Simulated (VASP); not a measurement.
# Lattice vibrations of CsPbCl3, part 3 of 4

How does the lattice of CsPbCl3 vibrate? The start is a cell from a database of measured crystal structures.

VASP 6.6.1; PBEsol; plane waves and PAW (Pb_d, Cs_sv, Cl).

So far. Step 2 (Relax the host): The run ended after 2 ionic steps, 0.001 eV below its first step, once forces and stress met EDIFFG = -0.02. Step 3 (Tight relaxation): The run ended after 3 ionic steps, 0.000 eV below its first step, once forces and stress met EDIFFG = -0.002. The relaxed cell has a = 5.608 Å (conventional setting).

**4. Born charges and dielectric tensor**

In a polar insulator long-range dipole fields split longitudinal from transverse optical modes; these two tensors supply that term.

The input, INCAR:

```
SYSTEM = CsPbCl3
PREC = Accurate
ENCUT = 350
EDIFF = 1E-08
NELM = 120
ISMEAR = 0
SIGMA = 0.05
LREAL = .FALSE.
ALGO = Normal
GGA = PS
NBANDS = 28
LWAVE = .FALSE.
LCHARG = .FALSE.
KPAR = 4
LASPH = .TRUE.
LEPSILON = .TRUE.
```

The input, POSCAR:

```
CsPbCl3
1.0
    5.6081387904      0.0000000000      0.0000000000
    0.0000000000      5.6081387904      0.0000000000
    0.0000000000      0.0000000000      5.6081387904
Pb Cs Cl
1 1 3
Direct
    0.5000000000      0.5000000000      0.5000000000
    0.0000000000      0.0000000000      0.0000000000
    0.5000000000      0.0000000000      0.5000000000
    0.0000000000      0.5000000000      0.5000000000
    0.5000000000      0.5000000000      0.0000000000
```

The input, KPOINTS:

```
Automatic mesh
0
Gamma
5 5 5
0 0 0
```

PAW data sets: Pb_d, Cs_sv and Cl (PBE family, release 64).

Run with:

```bash
$ mpirun -np 4 vasp_std
```

What it wrote:

```text
[... set-up lines as in an earlier step ...]
 entering main loop
       N       E                     dE             d eps       ncg     rms          rms(c)
DAV:   1     0.353449908229E+03    0.35345E+03   -0.15902E+04   568   0.108E+03
DAV:   2     0.207789672907E+02   -0.33267E+03   -0.31992E+03   708   0.291E+02
DAV:   3    -0.177990680255E+02   -0.38578E+02   -0.38371E+02   680   0.109E+02
DAV:   4    -0.190582471766E+02   -0.12592E+01   -0.12569E+01   780   0.256E+01
DAV:   5    -0.190897073452E+02   -0.31460E-01   -0.31452E-01   712   0.321E+00    0.537E+00
DAV:   6    -0.184185022088E+02    0.67121E+00   -0.13204E+00   780   0.132E+01    0.335E+00
DAV:   7    -0.183863023135E+02    0.32200E-01   -0.50393E-01   808   0.442E+00    0.158E+00
DAV:   8    -0.183948145126E+02   -0.85122E-02   -0.66984E-02   796   0.213E+00    0.250E-01
DAV:   9    -0.183941244794E+02    0.69003E-03   -0.14073E-02   816   0.981E-01    0.120E-01
DAV:  10    -0.183945062162E+02   -0.38174E-03   -0.14828E-03   748   0.268E-01    0.369E-02
DAV:  11    -0.183945781628E+02   -0.71947E-04   -0.14913E-04   780   0.852E-02    0.107E-02
DAV:  12    -0.183945826059E+02   -0.44432E-05   -0.27244E-05   752   0.605E-02    0.622E-03
DAV:  13    -0.183945825168E+02    0.89145E-07   -0.18949E-06   796   0.113E-02    0.275E-03
DAV:  14    -0.183945825602E+02   -0.43413E-07   -0.58418E-07   696   0.998E-03    0.688E-04
DAV:  15    -0.183945825605E+02   -0.27194E-09   -0.57656E-08   760   0.215E-03
   1 F= -.18394583E+02 E0= -.18394583E+02  d E =-.351044E-15
 Linear response reoptimize wavefunctions to high precision
DAV:   1    -0.183945825469E+02    0.13579E-07   -0.15877E-08   656   0.712E-04
DAV:   2    -0.183945825470E+02   -0.59117E-10   -0.12192E-09   428   0.237E-04
DAV:   3    -0.183945825471E+02   -0.12915E-09   -0.19957E-10   388   0.105E-04
 Linear response G [H, r] |phi>, progress :
  Direction:   1
       N       E                     dE             d eps       ncg     rms
RMM:   1    -0.183626991607E+03   -0.18363E+03    0.98572E+01  1023   0.121E+02
RMM:   2    -0.182311251343E+03    0.13157E+01   -0.25119E+01   925   0.318E+01
RMM:   3    -0.183367993688E+03   -0.10567E+01   -0.28985E+00   954   0.106E+01
RMM:   4    -0.183424347843E+03   -0.56354E-01   -0.39908E-01  1002   0.436E+00
RMM:   5    -0.183439072715E+03   -0.14725E-01   -0.92751E-02   973   0.153E+00
RMM:   6    -0.183438532675E+03    0.54004E-03   -0.13940E-02   994   0.685E-01
RMM:   7    -0.183439019428E+03   -0.48675E-03   -0.46545E-03  1021   0.308E-01
RMM:   8    -0.183439077422E+03   -0.57994E-04   -0.16065E-03  1041   0.163E-01
RMM:   9    -0.183439099022E+03   -0.21601E-04   -0.18389E-04  1040   0.584E-02
RMM:  10    -0.183439100475E+03   -0.14530E-05   -0.71069E-05  1040   0.305E-02
RMM:  11    -0.183439101526E+03   -0.10512E-05   -0.25249E-05  1048   0.158E-02
RMM:  12    -0.183439101538E+03   -0.12026E-07   -0.57958E-05  1034   0.969E-03
RMM:  13    -0.183439098386E+03    0.31527E-05   -0.26537E-06  1042   0.744E-03
RMM:  14    -0.183439104845E+03   -0.64590E-05   -0.89340E-06  1038   0.641E-03
RMM:  15    -0.183439101352E+03    0.34933E-05   -0.10438E-04  1030   0.618E-03
RMM:  16    -0.183439100841E+03    0.51098E-06   -0.60220E-05  1030   0.605E-03
RMM:  17    -0.183439101713E+03   -0.87249E-06   -0.13691E-04  1043   0.600E-03
 Linear response G [H, r] |phi>, progress :
  Direction:   2
       N       E                     dE             d eps       ncg     rms
RMM:   1    -0.172763136498E+03   -0.17276E+03    0.22068E+02  1010   0.124E+02
RMM:   2    -0.169479208851E+03    0.32839E+01   -0.32805E+01   942   0.319E+01
RMM:   3    -0.170512365951E+03   -0.10332E+01   -0.30525E+00   969   0.105E+01
RMM:   4    -0.170560549734E+03   -0.48184E-01   -0.50301E-01   998   0.449E+00
RMM:   5    -0.170571343959E+03   -0.10794E-01   -0.11439E-01   993   0.164E+00
RMM:   6    -0.170570230520E+03    0.11134E-02   -0.17186E-02  1012   0.703E-01
RMM:   7    -0.170570635601E+03   -0.40508E-03   -0.67261E-03  1026   0.295E-01
RMM:   8    -0.170570651018E+03   -0.15416E-04   -0.42644E-03  1040   0.138E-01
RMM:   9    -0.170570748525E+03   -0.97507E-04    0.35585E-03  1054   0.581E-02
RMM:  10    -0.170570748771E+03   -0.24627E-06   -0.38120E-03  1054   0.271E-02
RMM:  11    -0.170570772067E+03   -0.23296E-04   -0.39540E-03  1053   0.157E-02
RMM:  12    -0.170570736032E+03    0.36035E-04   -0.39897E-03  1078   0.109E-02
RMM:  13    -0.170570776915E+03   -0.40884E-04   -0.45317E-03  1084   0.776E-03
RMM:  14    -0.170570754297E+03    0.22618E-04   -0.41577E-03  1062   0.728E-03
RMM:  15    -0.170570787353E+03   -0.33056E-04   -0.50534E-03  1092   0.686E-03
RMM:  16    -0.170570764070E+03    0.23283E-04   -0.30947E-03  1079   0.681E-03
RMM:  17    -0.170570790498E+03   -0.26428E-04   -0.41539E-03  1111   0.675E-03
 Linear response G [H, r] |phi>, progress :
  Direction:   3
       N       E                     dE             d eps       ncg     rms
RMM:   1    -0.166571349506E+03   -0.16657E+03    0.30893E+02   995   0.125E+02
RMM:   2    -0.156359991971E+03    0.10211E+02   -0.37464E+01   938   0.303E+01
RMM:   3    -0.157098395538E+03   -0.73840E+00   -0.20771E+00   968   0.929E+00
RMM:   4    -0.157140940025E+03   -0.42544E-01   -0.34151E-01   985   0.359E+00
RMM:   5    -0.157149051117E+03   -0.81111E-02   -0.88184E-02  1011   0.143E+00
RMM:   6    -0.157148710551E+03    0.34057E-03   -0.13172E-02  1013   0.602E-01
RMM:   7    -0.157149112664E+03   -0.40211E-03   -0.47486E-03  1013   0.277E-01
RMM:   8    -0.157149100078E+03    0.12587E-04   -0.16148E-03  1041   0.136E-01
RMM:   9    -0.157149127274E+03   -0.27196E-04   -0.11331E-03  1048   0.606E-02
RMM:  10    -0.157149184577E+03   -0.57304E-04   -0.69857E-04  1060   0.318E-02
RMM:  11    -0.157149172649E+03    0.11928E-04   -0.43757E-03  1059   0.184E-02
RMM:  12    -0.157149167700E+03    0.49494E-05   -0.10454E-03  1056   0.120E-02
RMM:  13    -0.157149158185E+03    0.95150E-05   -0.11059E-03  1068   0.869E-03
RMM:  14    -0.157149174328E+03   -0.16143E-04   -0.18156E-03  1053   0.786E-03
RMM:  15    -0.157149171422E+03    0.29059E-05   -0.16169E-03  1082   0.721E-03
RMM:  16    -0.157149184005E+03   -0.12583E-04   -0.16932E-03  1060   0.706E-03
RMM:  17    -0.157149179843E+03    0.41622E-05   -0.15335E-03  1110   0.696E-03
RMM:  18    -0.157149183311E+03   -0.34676E-05   -0.16971E-03  1097   0.694E-03
 Linear response to external field (no local field effect), progress :
  Direction:   1
       N       E                     dE             d eps       ncg     rms          rms(c)
RMM:   1    -0.198452904606E+01   -0.19845E+01   -0.94527E+00  1079   0.540E+00
[...]
RMM:  18    -0.151476391752E+01   -0.11100E-08   -0.38531E-07   792   0.476E-04
RMM:  19    -0.151476391432E+01    0.31963E-08   -0.67544E-07   794   0.471E-04
 change of polarisation eV/A/(eV/A) component  2 :    -0.364     3.030    -0.192
 dielectric tensor                  component  2 :    -0.373     4.108    -0.197
 Linear response to external field (no local field effect), progress :
  Direction:   3
       N       E                     dE             d eps       ncg     rms          rms(c)
RMM:   1    -0.912478959536E+00   -0.91248E+00   -0.28616E+00  1101   0.458E+00
RMM:   3    -0.941877294260E+00   -0.11373E-02   -0.27965E-03   977   0.281E-01
RMM:   4    -0.941933291928E+00   -0.55998E-04   -0.27454E-04   993   0.111E-01
RMM:   5    -0.941941742843E+00   -0.84509E-05   -0.47518E-05   986   0.453E-02
RMM:   6    -0.941945904746E+00   -0.41619E-05   -0.19732E-05  1001   0.213E-02
RMM:   7    -0.941946553967E+00   -0.64922E-06   -0.97576E-06  1003   0.107E-02
RMM:   8    -0.941946683594E+00   -0.12963E-06   -0.31610E-06   986   0.588E-03
RMM:   9    -0.941946766787E+00   -0.83193E-07   -0.22859E-06   904   0.329E-03
RMM:  10    -0.941946783224E+00   -0.16437E-07    0.37181E-07   848   0.196E-03
RMM:  11    -0.941946791456E+00   -0.82313E-08   -0.72352E-07   794   0.128E-03
RMM:  12    -0.941946798131E+00   -0.66752E-08   -0.31757E-07   798   0.835E-04
RMM:  13    -0.941946795751E+00    0.23796E-08   -0.56399E-07   792   0.689E-04
RMM:  14    -0.941946799353E+00   -0.36019E-08   -0.35969E-07   776   0.596E-04
RMM:  15    -0.941946796949E+00    0.24043E-08   -0.85670E-07   757   0.556E-04
RMM:  16    -0.941946799244E+00   -0.22954E-08   -0.22713E-07   764   0.523E-04
RMM:  17    -0.941946797533E+00    0.17110E-08   -0.10346E-06   773   0.506E-04
RMM:  18    -0.941946798087E+00   -0.55394E-09   -0.40617E-07   762   0.494E-04
RMM:  19    -0.941946797660E+00    0.42756E-09   -0.40398E-07   771   0.491E-04
 change of polarisation eV/A/(eV/A) component  3 :    -0.205    -0.192     1.884
 dielectric tensor                  component  3 :    -0.210    -0.197     2.933
 Linear response to external field, progress :
  Direction:   1
       N       E                     dE             d eps       ncg     rms          rms(c)
RMM:   1    -0.144550858605E+01   -0.14455E+01   -0.61194E+00  1968   0.503E+00
RMM:   2    -0.151152522187E+01   -0.66017E-01   -0.47797E-02  1722   0.113E+00    0.230E+00
RMM:   3    -0.138046243753E+01    0.13106E+00   -0.23349E-01  1622   0.204E+00    0.114E+00
RMM:   4    -0.141588310105E+01   -0.35421E-01   -0.21393E-01  1751   0.188E+00    0.374E-01
RMM:   5    -0.144537302701E+01   -0.29490E-01   -0.10827E-02  1763   0.581E-01    0.107E-01
RMM:   6    -0.145239578027E+01   -0.70228E-02   -0.13723E-03  1764   0.241E-01    0.477E-02
RMM:   7    -0.145506607791E+01   -0.26703E-02   -0.13611E-03  1829   0.147E-01    0.432E-02
RMM:   8    -0.145436049059E+01    0.70559E-03   -0.24134E-04  1699   0.805E-02    0.113E-02
RMM:   9    -0.145418643106E+01    0.17406E-03   -0.20267E-04  1872   0.500E-02    0.169E-02
RMM:  10    -0.145438626881E+01   -0.19984E-03   -0.27008E-05  1727   0.242E-02    0.345E-03
RMM:  11    -0.145439550184E+01   -0.92330E-05    0.28028E-05  1821   0.109E-02    0.153E-03
RMM:  12    -0.145442080927E+01   -0.25307E-04   -0.34235E-06  1840   0.444E-03    0.682E-04
RMM:  13    -0.145442408777E+01   -0.32785E-05    0.18353E-06  1934   0.212E-03    0.290E-04
RMM:  14    -0.145442240412E+01    0.16837E-05   -0.17499E-06  1830   0.909E-04    0.129E-04
RMM:  15    -0.145442330472E+01   -0.90061E-06   -0.11217E-06  1620   0.568E-04    0.111E-04
RMM:  16    -0.145442225340E+01    0.10513E-05    0.51466E-07  1742   0.460E-04    0.333E-05
RMM:  17    -0.145442218326E+01    0.70139E-07    0.12361E-07  1597   0.399E-04    0.958E-06
 change of polarisation eV/A/(eV/A) component  1 :     2.688    -0.287    -0.210
 dielectric tensor                  component  1 :     3.758    -0.294    -0.215
 Linear response to external field, progress :
  Direction:   2
       N       E                     dE             d eps       ncg     rms          rms(c)
RMM:   1    -0.144549169281E+01   -0.14455E+01   -0.61192E+00  1968   0.503E+00
RMM:   2    -0.151147236704E+01   -0.65981E-01   -0.47899E-02  1723   0.113E+00    0.230E+00
RMM:   3    -0.138037940598E+01    0.13109E+00   -0.23326E-01  1623   0.204E+00    0.114E+00
RMM:   4    -0.141586971330E+01   -0.35490E-01   -0.21402E-01  1752   0.188E+00    0.374E-01
RMM:   5    -0.144539243007E+01   -0.29523E-01   -0.10777E-02  1763   0.582E-01    0.106E-01
RMM:   6    -0.145237954126E+01   -0.69871E-02   -0.13909E-03  1765   0.241E-01    0.475E-02
RMM:   7    -0.145499620521E+01   -0.26167E-02   -0.12984E-03  1835   0.145E-01    0.412E-02
RMM:   8    -0.145436192510E+01    0.63428E-03   -0.23320E-04  1704   0.790E-02    0.111E-02
RMM:   9    -0.145416717020E+01    0.19475E-03   -0.17175E-04  1876   0.511E-02    0.188E-02
RMM:  10    -0.145438852413E+01   -0.22135E-03   -0.26999E-05  1730   0.259E-02    0.388E-03
RMM:  11    -0.145439518083E+01   -0.66567E-05   -0.37191E-05  1806   0.116E-02    0.182E-03
RMM:  12    -0.145441949484E+01   -0.24314E-04   -0.36869E-06  1829   0.487E-03    0.892E-04
RMM:  13    -0.145442558420E+01   -0.60894E-05    0.32217E-06  1931   0.228E-03    0.248E-04
RMM:  14    -0.145442429657E+01    0.12876E-05   -0.34996E-06  1857   0.105E-03    0.179E-04
RMM:  15    -0.145442515709E+01   -0.86052E-06   -0.18441E-06  1681   0.612E-04    0.149E-04
RMM:  16    -0.145442391540E+01    0.12417E-05   -0.45902E-07  1796   0.497E-04    0.631E-05
RMM:  17    -0.145442380021E+01    0.11520E-06   -0.47282E-07  1654   0.423E-04    0.273E-05
RMM:  18    -0.145442377817E+01    0.22040E-07   -0.45962E-07  1571   0.388E-04    0.133E-05
RMM:  19    -0.145442364300E+01    0.13516E-06   -0.47260E-07  1543   0.373E-04    0.257E-06
 change of polarisation eV/A/(eV/A) component  2 :    -0.287     2.688    -0.210
 dielectric tensor                  component  2 :    -0.294     3.758    -0.215
 Linear response to external field, progress :
  Direction:   3
       N       E                     dE             d eps       ncg     rms          rms(c)
RMM:   1    -0.144665771546E+01   -0.14467E+01   -0.61309E+00  1965   0.502E+00
RMM:   2    -0.151152318204E+01   -0.64865E-01   -0.47551E-02  1723   0.113E+00    0.230E+00
RMM:   3    -0.138053299794E+01    0.13099E+00   -0.23351E-01  1620   0.203E+00    0.114E+00
RMM:   4    -0.141587531286E+01   -0.35342E-01   -0.21361E-01  1749   0.188E+00    0.374E-01
RMM:   5    -0.144543927239E+01   -0.29564E-01   -0.10669E-02  1764   0.578E-01    0.105E-01
RMM:   6    -0.145238485929E+01   -0.69456E-02   -0.13795E-03  1766   0.239E-01    0.470E-02
RMM:   7    -0.145497040389E+01   -0.25855E-02   -0.12234E-03  1825   0.141E-01    0.401E-02
RMM:   8    -0.145436496090E+01    0.60544E-03   -0.21427E-04  1702   0.754E-02    0.108E-02
RMM:   9    -0.145415893133E+01    0.20603E-03   -0.20400E-04  1885   0.521E-02    0.197E-02
RMM:  10    -0.145438943759E+01   -0.23051E-03   -0.33049E-05  1732   0.262E-02    0.392E-03
RMM:  11    -0.145439500399E+01   -0.55664E-05   -0.18713E-05  1807   0.114E-02    0.181E-03
RMM:  12    -0.145440880894E+01   -0.13805E-04   -0.20500E-06  1809   0.448E-03    0.151E-03
RMM:  13    -0.145442380794E+01   -0.14999E-04    0.79932E-07  1910   0.264E-03    0.239E-04
RMM:  14    -0.145442504100E+01   -0.12331E-05   -0.10355E-06  1900   0.135E-03    0.238E-04
RMM:  15    -0.145442511898E+01   -0.77981E-07   -0.47418E-07  1680   0.649E-04    0.216E-04
RMM:  16    -0.145442416237E+01    0.95661E-06   -0.62106E-07  1767   0.482E-04    0.134E-04
RMM:  17    -0.145442347037E+01    0.69200E-06   -0.14037E-07  1763   0.433E-04    0.636E-05
RMM:  18    -0.145442318921E+01    0.28116E-06   -0.35977E-07  1697   0.388E-04    0.237E-05
RMM:  19    -0.145442303087E+01    0.15833E-06   -0.15827E-07  1562   0.362E-04    0.857E-06
 change of polarisation eV/A/(eV/A) component  3 :    -0.218    -0.278     2.688
 dielectric tensor                  component  3 :    -0.224    -0.286     3.758
 Born effective charges drift removed
```

Elapsed: 3.3 min, on 4 MPI ranks of AMD EPYC 7R43, shared host; peak memory 1.1 GiB.

From OUTCAR (step 4):

```text
  LATTYP: Found a simple cubic cell.
 ALAT       =     5.6081387904

The static configuration has the point symmetry O_h .

 Found     10 irreducible k-points:

   NELECT =      44.0000    total number of electrons

  Total       -0.0013973     -0.0013973     -0.0013973      0.0000000     -0.0000000     -0.0000000
  in kB       -0.0126923     -0.0126923     -0.0126923      0.0000000     -0.0000000     -0.0000000
  external PRESSURE =      -0.0126923 kB  Pullay stress =       0.0000000 kB

  energy-cutoff  :      350.00
  volume of cell :      176.38
      direct lattice vectors                 reciprocal lattice vectors
     5.608138790  0.000000000  0.000000000     0.178312277  0.000000000  0.000000000
     0.000000000  5.608138790  0.000000000     0.000000000  0.178312277  0.000000000
     0.000000000  0.000000000  5.608138790     0.000000000  0.000000000  0.178312277

 POSITION                                       TOTAL-FORCE (eV/Angst)
 -----------------------------------------------------------------------------------
      2.80407      2.80407      2.80407         0.000000      0.000000      0.000000
      0.00000      0.00000      0.00000         0.000000      0.000000      0.000000
      2.80407      0.00000      2.80407         0.000000      0.000000      0.000000
      0.00000      2.80407      2.80407         0.000000      0.000000      0.000000
      2.80407      2.80407      0.00000         0.000000      0.000000      0.000000
 -----------------------------------------------------------------------------------
    total drift:                                0.000000      0.000000      0.000000

 MACROSCOPIC STATIC DIELECTRIC TENSOR (including local field effects in DFT)
 ------------------------------------------------------
           3.757995    -0.000000    -0.000000
          -0.000000     3.757995     0.000000
          -0.000000    -0.000000     3.757995
 ------------------------------------------------------

 PIEZOELECTRIC TENSOR (including local field effects)  for field in x, y, z        (C/m^2)
          XX          YY          ZZ          XY          YZ          ZX
  --------------------------------------------------------------------------------
  x     0.00000     0.00000     0.00000     0.00000     0.00000     0.00000
  y     0.00000     0.00000     0.00000     0.00000     0.00000     0.00000
  z     0.00000     0.00000     0.00000     0.00000     0.00000     0.00000

 BORN EFFECTIVE CHARGES (including local field effects) (in |e|, cummulative output)
 ---------------------------------------------------------------------------------
 ion    1
    1     3.93402    -0.00000    -0.00000
    2     0.00000     3.93402     0.00000
    3     0.00000     0.00000     3.93402
 ion    2
    1     1.27476    -0.00000     0.00000
    2    -0.00000     1.27476     0.00000
    3    -0.00000     0.00000     1.27476
 ion    3
    1    -0.80656    -0.00000     0.00000
    2     0.00000    -3.59567     0.00000
    3     0.00000     0.00000    -0.80656
 ion    4
    1    -3.59567     0.00000     0.00000
    2    -0.00000    -0.80656     0.00000
    3     0.00000     0.00000    -0.80656
 ion    5
    1    -0.80656    -0.00000    -0.00000
    2     0.00000    -0.80656     0.00000
    3     0.00000     0.00000    -3.59567

[... 6 parts as in an earlier step ...]

[... 1 further part left out ...]
```

Energies printed during the response cycles are not total energies of the cell.

Numbers from this step:

- Fermi energy: 1.340 eV
- pressure: -0.001269 GPa

Electronic dielectric tensor with local fields:

```
3.76 0.00 0.00
0.00 3.76 0.00
0.00 0.00 3.76
```

Born effective charge (e), principal values of the symmetric part by kind of site:

```
atom  atoms with these values    low  middle   high   mean
 Pb1                        1   3.93    3.93   3.93   3.93
 Cs2                        1   1.27    1.27   1.27   1.27
 Cl3                        3  -3.60   -0.81  -0.81  -1.74
```

In full for Pb1:

```
3.93 0.00 0.00
0.00 3.93 0.00
0.00 0.00 3.93
```

(Part 3 of 4 ends here.)

[Lines on the potential files, build, host, timing and source positions are cut from VASP's logs without a mark.]

[Logs are printed without paths, hosts, clocks, repeated set-up lines and the standing remarks that a program may print on its own settings, such as how far it seeks lower states.]

[Hosts, paths, dates, database ids (printed as entryN), source tags and the programs' standing remarks are cut or masked in the printed files.]

[Runs that stopped without an error message from VASP are left out.]
